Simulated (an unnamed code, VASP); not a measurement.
**Ta2Se in two plane-wave programs**

Wanted: the spread between two codes on one cell, functional and k mesh. The cell comes out of the VASP series on this material, whose earlier steps may have relaxed, scaled or displaced it; both programs get it as it stands.

Method: plane waves, with VASP 6.6.1 beside it; zone-centre phonons at r2SCAN, in the unnamed code.

### Step 1. The structure

It takes space group P4/nmm (No. 129, tetragonal). Conventional cell: a = 3.382 Å, b = 3.382 Å, c = 10.267 Å, α = 90.00°, β = 90.00°, γ = 90.00°. Nearest to Ta lie 4 Se at 2.69 Å and 4 Ta at 2.89 Å. Ta has 8 Ta at 2.83 to 2.89 Å and 1 Se at 2.85 Å nearest. Nearest to Se lie 5 Ta at 2.69 to 2.85 Å. Farther neighbours and most contacts between anions are not listed.

### Step 2. The unnamed code: zone-centre phonons, r2SCAN

The unnamed code runs on its default PAW (the set named soft_2) files.

Second derivatives magnify differences that forces hide, and they need a tight electronic threshold.

Contents of input.yaml:

```yaml
crystal:
  lattice:
    - [3.3818935819, 0.0, 0.0]
    - [0.0, 3.3818935819, 0.0]
    - [0.0, 0.0, 10.2666881989]
  atoms:
    - { symbol: Ta, position: [0.5, 0.0, 0.7676005595] }
    - { symbol: Ta, position: [0.0, 0.5, 0.2323994405] }
    - { symbol: Ta, position: [0.5, 0.0, 0.0738610002] }
    - { symbol: Ta, position: [0.0, 0.5, 0.9261389998] }
    - { symbol: Se, position: [0.5, 0.0, 0.3513758601] }
    - { symbol: Se, position: [0.0, 0.5, 0.6486241399] }
hamiltonian:
  xc: r2scan
  pseudopotentials: { kind: paw }
kpoints:
  mp_grid: { grid: [9, 9, 3] }
scf:
  occupations: { method: methfessel_paxton, width: 0.2 }
phonons:
  method: dfpt
  qpoints: [[0, 0, 0]]
```

The run is started by

```bash
$ dft run input.yaml --threads 4 --pin off --max-ram 9216MiB --backend cpu --events-out ev --progress --plain --runs-dir out
```

Numbers of over 12 decimals in the logs are rounded to 6 here.

What it wrote:

```text
Engine: dft, aarch64-unknown-linux-gnu
Pseudopotentials: kind: paw
Pseudopotential: Ta, paw, valence charge 13, recommended cutoff 500 eV (meta_gga), Ta.paw
Pseudopotential: Se, paw, valence charge 16, recommended cutoff 500 eV (meta_gga), Se.paw
Functional definition: r2SCAN
  parameter k0 = 0.174
  parameter k1 = 0.065
  parameter a1 = 4.9479
  exchange = r2scan_x(k0 = k0, k1 = k1, a1 = a1)
  correlation = r2scan_c
Crystal: 6 atoms, lattice volume = 117.422 Å³
Basis set: ecut = 500 eV, 2997 PW (Γ), exchange–correlation on 150×150×375 points (125 copies of the dense FFT grid, shifted against one another)
Bands: 51, of which v1, the nominal top of the filled ones, is band 42 counted from 1 (41 counted from 0)
Symmetry: 16 space group operations
k-points: 70 of 243 (irreducible under 2 space group operations, time reversal used)
Non-local potential: Ta, projectors of the file, l = 0: 3, l = 1: 2, l = 2: 2, l = 3: 1
Non-local potential: Se, projectors of the file, l = 0: 2, l = 1: 2, l = 2: 3, l = 3: 1
PAW form: soft (Blöchl's): semilocal exchange-correlation on the pseudo side does not see the compensation charge
PAW frozen core: Ta, regenerated for the run's functional (the file was generated under x = pbe(κ = 0.804, μ = 0.219515), c = pbe(β = 0.066725))
PAW frozen core: Se, regenerated for the run's functional (the file was generated under x = pbe(κ = 0.804, μ = 0.219515), c = pbe(β = 0.066725))
PAW one-centre angular grid: Ta, 590 points (default); XC on 160 Gauss nodes
PAW one-centre angular grid: Se, 590 points (default); XC on 160 Gauss nodes
Initial density: superposition of atomic densities (neutral atoms: chi_scale 0, normalization atom), corrected by the library's trained network
Initial wavefunctions: pseudopotential atomic-orbital guess
Functional: x = r2scan, c = r2scan; τ floored in thin density (d = 2e-4 eV/Å³)
SCF iter   1: F=—  HF=-50736.573991 eV  |F-HF|=—  |Δ(HF+E_count)|=         —  Δρ=8.38e-3  dr2=1.65e-1  dr2_τ=8.54e-2  ethr=1.77e-3  ⟨swp⟩=5.5  Hψ=13222  notcnv=0
preconditioner: auto → LDOS  [metal: Δε(μ)=0.036 eV  Ē_g=7.174 eV  σ=0.200 eV  W_gap=0.15  n_scr=28 (ndim 8)  ℏωp=19.4 eV  f_vac=0.017  D(μ)=3.83/eV (n_scr^D=26)  β→1.0]
SCF iter   2: F=—  HF=-50736.687437 eV  |F-HF|=—  |Δ(HF+E_count)|=   1.13e-1  S|Δr|=    0.00e0  Δρ=3.62e-3  dr2=5.73e-2  dr2_τ=3.78e-3  ethr=1.96e-4  ⟨swp⟩=2.0  Hψ=7104  notcnv=0  defer=5
SCF iter   3: F=—  HF=-50736.680776 eV  |F-HF|=—  |Δ(HF+E_count)|=   6.66e-3  S|Δr|=    0.00e0  Δρ=1.51e-3  dr2=7.07e-3  dr2_τ=2.25e-4  ethr=6.82e-5  ⟨swp⟩=2.2  Hψ=5528  notcnv=0  defer=5
SCF iter   4: F=—  HF=-50736.680415 eV  |F-HF|=—  |Δ(HF+E_count)|=   3.61e-4  S|Δr|=    0.00e0  Δρ=3.80e-4  dr2=1.68e-4  dr2_τ=3.35e-5  ethr=8.41e-6  ⟨swp⟩=2.0  Hψ=4782  notcnv=0  defer=5
SCF iter   5: F=—  HF=-50736.680430 eV  |F-HF|=—  |Δ(HF+E_count)|=   1.46e-5  S|Δr|=    0.00e0  Δρ=1.05e-4  dr2=4.53e-5  dr2_τ=8.19e-7  ethr=2.00e-7  ⟨swp⟩=2.0  Hψ=6191  notcnv=0  defer=5
SCF iter   6: F=—  HF=-50736.680433 eV  |F-HF|=—  |Δ(HF+E_count)|=   3.38e-6  S|Δr|=    0.00e0  Δρ=3.76e-5  dr2=2.45e-6  dr2_τ=1.22e-7  ethr=5.40e-8  ⟨swp⟩=1.9  Hψ=3813  notcnv=0  defer=5
SCF iter   7: F=—  HF=-50736.680436 eV  |F-HF|=—  |Δ(HF+E_count)|=   2.88e-6  S|Δr|=    0.00e0  Δρ=8.31e-6  dr2=2.07e-7  dr2_τ=6.25e-9  ethr=2.92e-9  ⟨swp⟩=2.8  Hψ=6605  notcnv=0
SCF iter   8: F=—  HF=-50736.680436 eV  |F-HF|=—  |Δ(HF+E_count)|=   7.63e-9  S|Δr|=    0.00e0  Δρ=1.94e-6  dr2=3.81e-9  dr2_τ=5.04e-10  ethr=2.47e-10  ⟨swp⟩=3.0  Hψ=6391  notcnv=0
SCF iter   9: F=—  HF=-50736.680436 eV  |F-HF|=—  |Δ(HF+E_count)|=   1.19e-9  S|Δr|=    0.00e0  Δρ=5.83e-7  dr2=4.12e-10  dr2_τ=5.13e-11  ethr=4.54e-12  ⟨swp⟩=2.0  Hψ=6199  notcnv=0
SCF iter  10: F=—  HF=-50736.680436 eV  |F-HF|=—  |Δ(HF+E_count)|=  3.06e-10  S|Δr|=    0.00e0  Δρ=1.84e-7  dr2=4.68e-11  dr2_τ=3.80e-12  ethr=1.00e-12  ⟨swp⟩=2.0  Hψ=4576  notcnv=0
SCF iter  11: F=-50736.680436 eV  HF=-50736.680436 eV  |F-HF|=1.46e-11  |Δ(HF+E_count)|=  1.46e-11  S|Δr|=    0.00e0  Δρ=4.00e-8  dr2=2.00e-12  dr2_τ=1.86e-13  ethr=1.00e-12  ⟨swp⟩=11.5  Hψ=17239  notcnv=0
SCF 1 converged in 11 iterations: F = -50736.680436 eV  dr2 = 2.00e-12
  greatest PAW one-centre occupation: 1.000 electrons in one spin orbital (limit 2), on the Se atom at site 5 (counted from 0), in its partial waves of l = 2
DFPT response loops at Γ: preconditioner auto → Kerker (q_TF=auto, 2.580 Å⁻¹) (partly filled bands, converged f_vac=0.028); β = 1.00, the filter's whole step (`scf.mixing.beta` (0.50) is not read by the response loops under this deck's `scf.mixing.preconditioner`; to damp them name `kerker` or `kerker_dos`, under which they read `scf.mixing.beta`, and type it under 1.00, their step now; both keys bind the ground state too); Broyden in place of MSR1
SCF converged after 11 iterations
Stability not checked: this state was not tested for a lower state beside it, because cold or Methfessel-Paxton smearing, or corrected tetrahedra, fill the levels in a way that the test cannot read (fill_not_monotonic; see scf.lower_state_search)
Free energy (F): -50736.680436 eV
Harris-Foulkes:  -50736.680436 eV  (|F-HF|=1.46e-11)
Internal energy: -50736.679556 eV  (E = F + TS)
E sigma→0 (E₀):  -50736.680216 eV
Entropy (-TS):   -0.000880 eV (-0.147 meV/atom)
Fermi energy:    15.951379 eV
--- Per-component energies (eV) ---
  E_band       = -1236.314320
  E_kinetic    = 1708.911857
  E_local      = -7374.881368  (includes V_loc(G=0)·N_el)
  E_nonlocal   = -1130.505227
  E_hartree    = 3338.435987
  E_xc         = -1016.394838
  E_vxc        = -1102.332352  (∫ρ·V_xc dr)
  E_paw        = -37542.719637  (= ΣΔE_a)
  E_vpaw       = -69.408122  (= ΣTr[D̂ρ^β])
  E_aug_tail   = -0.000109  (compensation charges beyond the density's cutoff)
  E_vtau       = 55.028951  (kinetic-family band-sum trace: ∫τ·v_τ [+ j·A + Jᵃ·Aᵃ] dr)
  E_ewald      = -8712.971561
  E_core_change = -6.554662  (= ΣΔE_core)
  E_smearing   = -0.000880  (= −TS)
  E_closure    = -0.000000  (closes the sum)
  Σ components = -50736.680436   (vs F -50736.680436, Δ=0.00e0)
--- Band table (eV; the first three rows and the last of 70) ---
  k-point 0: bands = [... 38 lower, 14.8393, 15.7831, 16.1322, 16.1322, 16.2516, 16.2516, 16.6801, 17.2981, ... 5 higher]
  k-point 1: bands = [... 38 lower, 14.8532, 15.7835, 16.1319, 16.1319, 16.2437, 16.2437, 16.6789, 16.8243, ... 5 higher]
  k-point 2: bands = [... 38 lower, 15.0115, 15.5888, 15.6674, 15.9420, 16.0146, 16.2894, 16.9284, 17.2618, ... 5 higher]
  k-point 69: bands = [... 38 lower, 13.9566, 13.9664, 15.0026, 15.1581, 17.0304, 17.1675, 18.8527, 18.9449, ... 5 higher]
--- Phonons (Γ-DFPT): 6 representative perturbations + reference, on 70 of 243 k-points (Σ response iterations 55) ---
  k mesh reduced under 2 symmetry operations, with k and −k counted as one. Each operation leaves every solved perturbation unchanged. A smaller set is not considered because the functional reads the kinetic-energy density
  ASR residual: 3.044e-4 → 0.000e0 eV/Å²; symmetrization residual: 3.275e-5 eV/Å²
  ASR residual per site (eV/Å²): 1.86e-4 1.86e-4 3.04e-4 3.04e-4 7.20e-5 7.20e-5
  Γ frequencies (cm⁻¹): 0.00 0.00 0.00 38.40 38.40 74.45 74.45 97.40 154.49 154.49 162.35 162.35 170.88 176.55 176.55 183.81 188.10 210.58
  non-analytic LO–TO correction: not included (Born effective charges unavailable; polar crystals: no LO–TO splitting at Γ)
--- Phonons (arbitrary-q DFPT): 1 explicit q-point ---
  q = [0, 0, 0] (of the zone-centre solve; hermiticity 3.54e-6, symmetrization 3.45e-9): -0.00 0.00 0.00 38.40 38.40 74.45 74.45 97.40 154.49 154.49 162.35 162.35 170.88 176.55 176.55 183.81 188.10 210.58
  sum rule: each row above includes the acoustic sum rule's correction from the zone centre's row sums; it moved no ω² by more than (0.68 cm⁻¹)²
```

It took 6.3 min on 4 threads of Arm Neoverse V2, shared host; peak memory 3.4 GiB.

Reading the cycles: dr2 is the Hartree energy of the density residual (eV), the measure of convergence; HF is the Harris–Foulkes estimate of the energy, which meets the free energy F at convergence.

[end of part 1 of 2]

[Lines on the potential files, build, host, timing and source positions are cut from VASP's logs without a mark.]

[Logs are printed without paths, hosts, clocks, repeated set-up lines and the standing remarks that a program may print on its own settings, such as how far it seeks lower states.]

[Hosts, paths, dates, database ids (printed as entryN), source tags and the programs' standing remarks are cut or masked in the printed files.]
